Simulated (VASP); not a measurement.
# Ti3NbAl2 (P-3m1) in VASP: further runs

Ti3NbAl2 is run at these levels: PBEsol; tasks: single point.

Everything below comes from runs of VASP 6.6.1. Logs are shortened: lines on timing, memory, paths and dates and some standing lists are left out, and cuts for length are marked.

## Step 1: The cell of the first run

Symmetry: P-3m1, No. 164, trigonal system. Conventional cell: a = 4.459 Å, b = 4.459 Å, c = 5.318 Å, α = 90.00°, β = 90.00°, γ = 120.00°. Ti (site symmetry 3m) has 5 Al at 2.58 to 2.69 Å and 3 Nb at 2.85 Å and 3 Ti at 2.95 Å within 3.4 Å. Ti (site symmetry -3m) has 2 Nb at 2.66 Å and 6 Al at 2.86 Å and 6 Ti at 2.95 Å within 3.5 Å. Al (site symmetry 3m) has 8 Ti at 2.58 to 2.86 Å and 3 Nb at 2.94 Å within 3.4 Å. Nb (site symmetry -3m) has 8 Ti at 2.66 to 2.85 Å and 6 Al at 2.94 Å within 3.5 Å.

## Step 2: Single point, PBEsol

INCAR

```
SYSTEM = Ti3NbAl2
ALGO = Normal
EDIFF = 1E-6
ENCUT = 520
GGA = PS
ISIF = 2
ISMEAR = -1
LASPH = .TRUE.
LCHARG = .FALSE.
LREAL = .FALSE.
LWAVE = .FALSE.
NBANDS = 36
NELM = 80
PREC = Accurate
SIGMA = 0.1
```

KPOINTS

```
k-points
0
G
  6 6 4
  0 0 0
```

POSCAR

```
Ti3NbAl2
1.0
    4.4588723774      0.0000000000      0.0000000000
   -2.2294361887      3.8614985944      0.0000000000
    0.0000000000      0.0000000000      5.3176877627
Ti Al Nb
3 2 1
Direct
    0.3333333333      0.6666666667      0.7283000000
    0.6666666667      0.3333333333      0.2717000000
    0.0000000000      0.0000000000      0.0000000000
    0.3333333333      0.6666666667      0.2335100000
    0.6666666667      0.3333333333      0.7664900000
    0.0000000000      0.0000000000      0.5000000000
```

Potentials or basis: VASP PAW PBE potentials, release 64 (Ti_sv, Al, Nb_sv).

The run is started by

```bash
cat potpaw_PBE.64/Ti_sv/POTCAR potpaw_PBE.64/Al/POTCAR potpaw_PBE.64/Nb_sv/POTCAR > POTCAR
mpirun -np 1 vasp_std > vasp.out
```

OUTCAR:

```text
SYSTEM = Ti3NbAl2
   EDIFF = 1E-6
   ENCUT = 520
   GGA = PS
   ISIF = 2
   ISMEAR = -1
   LASPH = .TRUE.
   LREAL = .FALSE.
   NELM = 80
   PREC = Accurate

 ion  position               nearest neighbor table
   1  0.333  0.667  0.728-   5 2.58   5 2.58   5 2.58   4 2.63   4 2.69   6 2.85   6 2.85   6 2.85

   2  0.667  0.333  0.272-   4 2.58   4 2.58   4 2.58   5 2.63   5 2.69   6 2.85   6 2.85   6 2.85

   3  0.000  0.000  0.000-   6 2.66   6 2.66   4 2.86   5 2.86   5 2.86   4 2.86   5 2.86   4 2.86

   4  0.333  0.667  0.234-   2 2.58   2 2.58   2 2.58   1 2.63   1 2.69   3 2.86   3 2.86   3 2.86
                             6 2.94   6 2.94   6 2.94
   5  0.667  0.333  0.766-   1 2.58   1 2.58   1 2.58   2 2.63   2 2.69   3 2.86   3 2.86   3 2.86
                             6 2.94   6 2.94   6 2.94
   6  0.000  0.000  0.500-   3 2.66   3 2.66   1 2.85   2 2.85   2 2.85   1 2.85   2 2.85   1 2.85
                             5 2.94   4 2.94   5 2.94   4 2.94   4 2.94   5 2.94

  LATTYP: Found a hexagonal cell.
 ALAT       =     4.4588723774
 C/A-ratio  =     1.1926082006

  Lattice vectors:

 A1 = (   4.4588723774,   0.0000000000,   0.0000000000)
 A2 = (  -2.2294361887,   3.8614985944,   0.0000000000)
 A3 = (   0.0000000000,   0.0000000000,   5.3176877627)

Analysis of symmetry for initial positions (statically):
=====================================================================
 Subroutine PRICEL returns:
 Original cell was already a primitive cell.

 Routine SETGRP: Setting up the symmetry group for a
 hexagonal supercell.

 Subroutine GETGRP returns: Found 12 space group operations
 (whereof 12 operations were pure point group operations)
 out of a pool of 24 trial point group operations.

The static configuration has the point symmetry D_3d.

Analysis of symmetry for dynamics (positions and initial velocities):
=====================================================================
 Subroutine PRICEL returns:
 Original cell was already a primitive cell.

 Routine SETGRP: Setting up the symmetry group for a
 hexagonal supercell.

 Subroutine GETGRP returns: Found 12 space group operations
 (whereof 12 operations were pure point group operations)
 out of a pool of 24 trial point group operations.

The dynamic configuration has the point symmetry D_3d.

 Subroutine INISYM returns: Found 12 space group operations
 (whereof 12 operations are pure point group operations),
 and found     1 'primitive' translations

----------------------------------------------------------------------------------------

                                     Primitive cell

  volume of cell :      91.5596

  direct lattice vectors                    reciprocal lattice vectors
     4.458872377  0.000000000  0.000000000     0.224271949  0.129483409  0.000000000
    -2.229436189  3.861498594  0.000000000     0.000000000  0.258966817  0.000000000
     0.000000000  0.000000000  5.317687763     0.000000000  0.000000000  0.188051658

  length of vectors
     4.458872377  4.458873974  5.317687763     0.258966910  0.258966817  0.188051658

  position of ions in fractional coordinates (direct lattice)
     0.333333333  0.666666667  0.728300000
     0.666666667  0.333333333  0.271700000
     0.000000000  0.000000000  0.000000000
     0.333333333  0.666666667  0.233510000
     0.666666667  0.333333333  0.766490000
     0.000000000  0.000000000  0.500000000

  ion indices of the primitive-cell ions
   primitive index   ion index
                 1           1
                 2           2
                 3           3
                 4           4
                 5           5
                 6           6

----------------------------------------------------------------------------------------

 KPOINTS: k-points

Automatic generation of k-mesh.
 Grid dimensions read from file:
 generate k-points for:    6    6    4

 Generating k-lattice:

  Cartesian coordinates                     Fractional coordinates (reciprocal lattice)
[... 47 lines left out ...]
   NGX = 17   NGY = 17   NGZ = 19

 number of electron      55.0000003 magnetization

 Free energy of the ion-electron system (eV)
  ---------------------------------------------------
  ext. energy  EPLUGINS =         0.00000000
  ---------------------------------------------------
  free energy    TOTEN  =       -46.03929691 eV

  energy without entropy =      -45.87533363  energy(sigma->0) =      -45.95731527

 E-fermi :   9.5367     XC(G=0): -11.9223

 val. band max:        9.5030571760   @ k =   0.3333   0.3333   0.0000
 cond. band min:       9.5380038584   @ k =   0.3333   0.1667   0.0000
 fundamental gap:      0.0349466824
 Fermi energy:         9.5367265969

 k-point     1 :       0.0000    0.0000    0.0000
  band No.  band energies     occupation
      1     -46.5808      2.00000
      2     -46.5395      2.00000
      3     -46.4957      2.00000
      4     -44.3513      2.00000
      5     -23.0489      2.00000
      6     -23.0489      2.00000
[... 28 lines left out ...]
     35      12.8973      0.00000
     36      12.8973      0.00000

 k-point     2 :       0.1667    0.0000    0.0000
  band No.  band energies     occupation
      1     -46.5755      2.00000
      2     -46.5399      2.00000
      3     -46.5000      2.00000
      4     -44.3519      2.00000
      5     -23.0767      2.00000
      6     -23.0635      2.00000
[... 28 lines left out ...]
     35      12.6266      0.00000
     36      12.6821      0.00000

 k-point     3 :       0.3333    0.0000    0.0000
  band No.  band energies     occupation
      1     -46.5619      2.00000
      2     -46.5411      2.00000
      3     -46.5109      2.00000
      4     -44.3533      2.00000
      5     -23.1118      2.00000
      6     -23.0874      2.00000
[... 28 lines left out ...]
     35      12.3681      0.00000
     36      12.3769      0.00000
[... 742 lines left out ...]
 k-point    23 :       0.3333    0.1667    0.5000
  band No.  band energies     occupation
      1     -46.5493      2.00000
      2     -46.5436      2.00000
      3     -46.5179      2.00000
      4     -44.3579      2.00000
      5     -23.1080      2.00000
      6     -23.0940      2.00000
[... 28 lines left out ...]
     35      11.7780      0.00000
     36      11.9850      0.00000

 k-point    24 :       0.3333    0.3333    0.5000
  band No.  band energies     occupation
      1     -46.5429      2.00000
      2     -46.5429      2.00000
      3     -46.5245      2.00000
      4     -44.3582      2.00000
      5     -23.1166      2.00000
      6     -23.1166      2.00000
[... 28 lines left out ...]
     35      12.0443      0.00000
     36      12.0443      0.00000

------------------------ aborting loop because EDIFF is reached ----------------------------------------

  FORCE on cell =-STRESS in cart. coord.  units (eV):
  Direction    XX          YY          ZZ          XY          YZ          ZX
  --------------------------------------------------------------------------------------
  -------------------------------------------------------------------------------------
  Total        5.2529887      5.2529937      4.8410928      0.0000000      0.0000000      0.0000000
  in kB       91.9206941     91.9207819     84.7130333      0.0000000      0.0000000      0.0000000
  external PRESSURE =      89.5181698 kB  Pullay stress =       0.0000000 kB

 VOLUME and BASIS-vectors are now :
 -----------------------------------------------------------------------------
  energy-cutoff  :      520.00
  volume of cell :       91.56
      direct lattice vectors                 reciprocal lattice vectors
     4.458872377  0.000000000  0.000000000     0.224271949  0.129483409  0.000000000
    -2.229436189  3.861498594  0.000000000     0.000000000  0.258966817  0.000000000
     0.000000000  0.000000000  5.317687763     0.000000000  0.000000000  0.188051658

 POSITION                                       TOTAL-FORCE (eV/Angst)
 -----------------------------------------------------------------------------------
     -0.00000      2.57433      3.87287         0.000000     -0.000000      0.075815
      2.22944      1.28717      1.44482        -0.000000      0.000000     -0.075815
      0.00000      0.00000      0.00000         0.000000      0.000000      0.000000
     -0.00000      2.57433      1.24173         0.000000      0.000000     -0.105080
      2.22944      1.28717      4.07595         0.000000      0.000000      0.105080
      0.00000      0.00000      2.65884         0.000000      0.000000      0.000000
 -----------------------------------------------------------------------------------
    total drift:                               -0.000000      0.000000      0.000000

  FREE ENERGIE OF THE ION-ELECTRON SYSTEM (eV)
  ---------------------------------------------------
  free  energy   TOTEN  =       -46.0392969116 eV

  energy  without entropy=      -45.8753336311  energy(sigma->0) =      -45.95731527
```

Wall time 2.5 min (1 thread of AMD EPYC 7R13, shared host); peak memory 0.23 GiB.

Results:

| Quantity | Value |
| --- | --- |
| Free energy | -46.0393 eV |
| Pressure | 9.0 GPa |
| Largest force | 0.105 eV/Å |
| Band gap on the k mesh | zero (an odd number of electrons rules out a gap without spin polarisation) |

Forces on the atoms (eV/Å):
```
Ti   0.000  0.000  0.076
Ti   0.000  0.000 -0.076
Ti   0.000  0.000  0.000
Al   0.000  0.000 -0.105
Al   0.000  0.000  0.105
Nb   0.000  0.000  0.000
```

Levels at points of the mesh, in eV from the Fermi level:
```csv
k point,band 26,band 27,band 28,band 29,band 30,band 31
"(0.00, 0.00, 0.00)",-1.06,-0.83,-0.83,1.61,1.61,1.73
"(0.50, 0.00, 0.00)",-0.56,-0.43,-0.32,0.74,0.84,1.08
"(0.00, 0.00, 0.50)",-1.00,-0.47,-0.47,1.56,1.67,2.33
"(0.50, 0.00, 0.50)",-0.60,-0.22,-0.11,0.17,1.10,1.19
```

Caveat: the cell stands under pressure; the PAW data sets were made with another functional, which shifts forces and pressure a little.

## Step 3: Single point, PBEsol

This run uses another cell than the first one, of 15.70 Å³/atom.

INCAR

```
SYSTEM = Ti3NbAl2
ALGO     = Normal         ! electronic algorithm
EDIFF    = 1E-7           ! SCF threshold, eV
ENCUT    = 520            ! plane-wave cutoff, eV
GGA      = PS             ! functional
ISIF     = 2              ! what is computed and relaxed
ISMEAR   = -1             ! smearing method
LASPH    = .TRUE.         ! aspherical terms in the spheres
LCHARG   = .TRUE.         ! write CHGCAR
LELF     = .TRUE.         ! ELF
LREAL    = .FALSE.        ! projectors in reciprocal space
LVHAR    = .TRUE.       
LWAVE    = .FALSE.        ! write WAVECAR
NBANDS   = 36             ! bands
NELM     = 80             ! most SCF steps
PREC     = Accurate       ! precision mode
SIGMA    = 0.1            ! smearing width, eV
```

KPOINTS is that of step 2.

Changes to POSCAR since step 2:

```diff
@@ -2,5 +2,5 @@
 1.0
-    4.4588723774      0.0000000000      0.0000000000
-   -2.2294361887      3.8614985944      0.0000000000
-    0.0000000000      0.0000000000      5.3176877627
+    4.5015436053      0.0000000000      0.0000000000
+   -2.2507718026      3.8984529795      0.0000000000
+    0.0000000000      0.0000000000      5.3685778191
 Ti Al Nb
```

Potentials or basis: VASP PAW PBE potentials, release 64 (Ti_sv, Al, Nb_sv).

The run is started by

```bash
cat potpaw_PBE.64/Ti_sv/POTCAR potpaw_PBE.64/Al/POTCAR potpaw_PBE.64/Nb_sv/POTCAR > POTCAR
mpirun -np 1 vasp_std > vasp.out
```

It took 3.9 min on 1 thread of AMD EPYC 7R13, shared host; peak memory 0.23 GiB.

Results (log left out):

- Free energy: -46.1506 eV
- Pressure: 4.5 GPa
- Largest force: 0.054 eV/Å
- Band gap on the k mesh: zero (an odd number of electrons rules out a gap without spin polarisation)

Forces in eV/Å, atoms in the order of the input:
```
Ti   0.000  0.000  0.022
Ti   0.000  0.000 -0.022
Ti   0.000  0.000  0.000
Al   0.000  0.000 -0.054
Al   0.000  0.000  0.054
Nb   0.000  0.000  0.000
```

Stress tensor (GPa, compression positive):
```
4.59 0.00 0.00
0.00 4.59 0.00
0.00 0.00 4.19
```

Levels at points of the mesh, in eV from the Fermi level:
| k point | band 26 | band 27 | band 28 | band 29 | band 30 | band 31 |
| --- | --- | --- | --- | --- | --- | --- |
| (0.00, 0.00, 0.00) | -1.03 | -0.82 | -0.82 | 1.56 | 1.56 | 1.68 |
| (0.50, 0.00, 0.00) | -0.59 | -0.40 | -0.30 | 0.72 | 0.81 | 1.04 |
| (0.00, 0.00, 0.50) | -0.96 | -0.45 | -0.45 | 1.48 | 1.59 | 2.25 |
| (0.50, 0.00, 0.50) | -0.57 | -0.21 | -0.10 | 0.16 | 1.06 | 1.15 |

Caveat: the cell stands under pressure; the PAW data sets were made with another functional, which shifts forces and pressure a little.

## Step 4: Single point, PBEsol

This run uses another cell than the first one, of 16.14 Å³/atom.

INCAR

```
SYSTEM = Ti3NbAl2
PREC     = Accurate       ! precision mode
ENCUT    = 520            ! plane-wave cutoff, eV
EDIFF    = 1E-7           ! SCF threshold, eV
ISMEAR   = -1             ! smearing method
SIGMA    = 0.1            ! smearing width, eV
LREAL    = .False.        ! projectors in reciprocal space
LASPH    = .True.         ! aspherical terms in the spheres
NELM     = 80             ! most SCF steps
ALGO     = Normal         ! electronic algorithm
ISIF     = 2              ! what is computed and relaxed
LWAVE    = .False.        ! write WAVECAR
LCHARG   = .False.        ! write CHGCAR
GGA      = PS             ! functional
NBANDS   = 36             ! bands
```

KPOINTS

```
Automatic mesh
0
Gamma
  6 6 4
  0 0 0
```

Changes to POSCAR since step 3:

```diff
@@ -2,5 +2,5 @@
 1.0
-    4.5015436053      0.0000000000      0.0000000000
-   -2.2507718026      3.8984529795      0.0000000000
-    0.0000000000      0.0000000000      5.3685778191
+    4.5434208343      0.0000000000      0.0000000000
+   -2.2717104172      3.9347197409      0.0000000000
+    0.0000000000      0.0000000000      5.4185209458
 Ti Al Nb
```

The run is started by

```bash
cat potpaw_PBE.64/Ti_sv/POTCAR potpaw_PBE.64/Al/POTCAR potpaw_PBE.64/Nb_sv/POTCAR > POTCAR
mpirun -np 1 vasp_std > vasp.out
```

Run time: 4.3 min. Hardware: 1 thread of AMD EPYC 7R13, shared host; peak memory 0.23 GiB.

Results (log left out):

```yaml
Free_energy: -46.1921 eV
Pressure: 0.5 GPa
Largest_force: 0.026 eV/Å
Band_gap_on_the_k_mesh: zero (an odd number of electrons rules out a gap without spin polarisation)
```

Forces on the atoms (eV/Å):
```
Ti   0.000  0.000 -0.026
Ti   0.000  0.000  0.026
Ti   0.000  0.000  0.000
Al   0.000  0.000 -0.009
Al   0.000  0.000  0.009
Nb   0.000  0.000  0.000
```

Stress tensor (GPa, compression positive):
```
0.55 0.00 0.00
0.00 0.55 0.00
0.00 0.00 0.42
```

Levels at points of the mesh, in eV from the Fermi level:
| k point | band 26 | band 27 | band 28 | band 29 | band 30 | band 31 |
| --- | --- | --- | --- | --- | --- | --- |
| (0.00, 0.00, 0.00) | -1.00 | -0.81 | -0.81 | 1.51 | 1.51 | 1.63 |
| (0.50, 0.00, 0.00) | -0.60 | -0.38 | -0.28 | 0.71 | 0.78 | 1.00 |
| (0.00, 0.00, 0.50) | -0.93 | -0.43 | -0.43 | 1.40 | 1.52 | 2.18 |
| (0.50, 0.00, 0.50) | -0.54 | -0.20 | -0.08 | 0.16 | 1.02 | 1.12 |

Caveat: the PAW data sets were made with another functional, which shifts forces and pressure a little.

## Step 5: Single point, PBEsol

This run uses another cell than the first one, of 16.59 Å³/atom.

INCAR

```
SYSTEM = Ti3NbAl2
PREC = Accurate ; ENCUT = 520
EDIFF = 1E-7 ; ISMEAR = -1
SIGMA = 0.1 ; LREAL = .False.
LASPH = .True. ; NELM = 60
ALGO = Normal ; ISIF = 2
LWAVE = .False. ; LCHARG = .True.
GGA = PS ; LELF = .True.
LVHAR = .True. ; NBANDS = 36
```

KPOINTS

```
regular mesh
0
Gamma
  6 6 4
  0 0 0
```

Changes to POSCAR since step 4:

```diff
@@ -2,5 +2,5 @@
 1.0
-    4.5434208343      0.0000000000      0.0000000000
-   -2.2717104172      3.9347197409      0.0000000000
-    0.0000000000      0.0000000000      5.4185209458
+    4.5845400000      0.0000000000      0.0000000000
+   -2.2922700000      3.9703300000      0.0000000000
+    0.0000000000      0.0000000000      5.4675600000
 Ti Al Nb
```

The run is started by

```bash
cat potpaw_PBE.64/Ti_sv/POTCAR potpaw_PBE.64/Al/POTCAR potpaw_PBE.64/Nb_sv/POTCAR > POTCAR
mpirun -np 1 vasp_std > vasp.out
```

Wall time 4.6 min (1 thread of AMD EPYC 7R13, shared host); peak memory 0.23 GiB.

The run converged. Its results:

```yaml
Free_energy: -46.1722 eV
Pressure: -3.0 GPa
Largest_force: 0.068 eV/Å
Band_gap_on_the_k_mesh: zero (an odd number of electrons rules out a gap without spin polarisation)
```

Forces in eV/Å, atoms in the order of the input:
```
Ti   0.000  0.000 -0.068
Ti   0.000  0.000  0.068
Ti   0.000  0.000  0.000
Al   0.000  0.000  0.031
Al   0.000  0.000 -0.031
Nb   0.000  0.000  0.000
```

Stress tensor (GPa, compression positive):
```
-2.98  0.00  0.00
 0.00 -2.98  0.00
 0.00  0.00 -2.90
```

Levels at points of the mesh, in eV from the Fermi level:
```csv
k point,band 24,band 25,band 26,band 27,band 28,band 29,band 30,band 31,band 32,band 33
"(0.00, 0.00, 0.00)",-1.30,-0.98,-0.98,-0.81,-0.81,1.46,1.46,1.57,1.93,2.31
"(0.50, 0.00, 0.00)",-0.94,-0.65,-0.57,-0.36,-0.26,0.69,0.76,0.96,0.99,1.45
"(0.00, 0.00, 0.50)",-1.27,-0.90,-0.90,-0.42,-0.42,1.33,1.45,2.11,2.11,2.21
"(0.50, 0.00, 0.50)",-0.92,-0.66,-0.52,-0.19,-0.07,0.15,0.98,1.09,1.28,1.56
```

Caveat: the PAW data sets were made with another functional, which shifts forces and pressure a little.

## Step 6: Summary

```tsv
cell	gap on the mesh (eV)	pressure (GPa)	largest force (eV/Å)
a = 4.459, b = 4.459, c = 5.318 Å, angles 90.0, 90.0, 120.0°, 6 atoms	none	9.0	0.11
a = 4.502, b = 4.502, c = 5.369 Å, angles 90.0, 90.0, 120.0°, 6 atoms	none	4.5	0.05
a = 4.543, b = 4.543, c = 5.419 Å, angles 90.0, 90.0, 120.0°, 6 atoms	none	0.5	0.03
a = 4.585, b = 4.585, c = 5.468 Å, angles 90.0, 90.0, 120.0°, 6 atoms	none	-3.0	0.07
```

Alike in all rows: task single point; level PBEsol; potentials or basis VASP PAW PBE potentials, release 64 (Ti_sv, Al, Nb_sv); no spin polarisation; k mesh 6 × 6 × 4; cutoff (eV) 520; smearing fermi-dirac 0.1 eV.

Caveats: the PAW data sets were made with another functional, which shifts forces and pressure a little; the cell stands under pressure (at least some runs).

Total energies depend on the potentials used, so only differences within one code and one set of settings carry meaning.
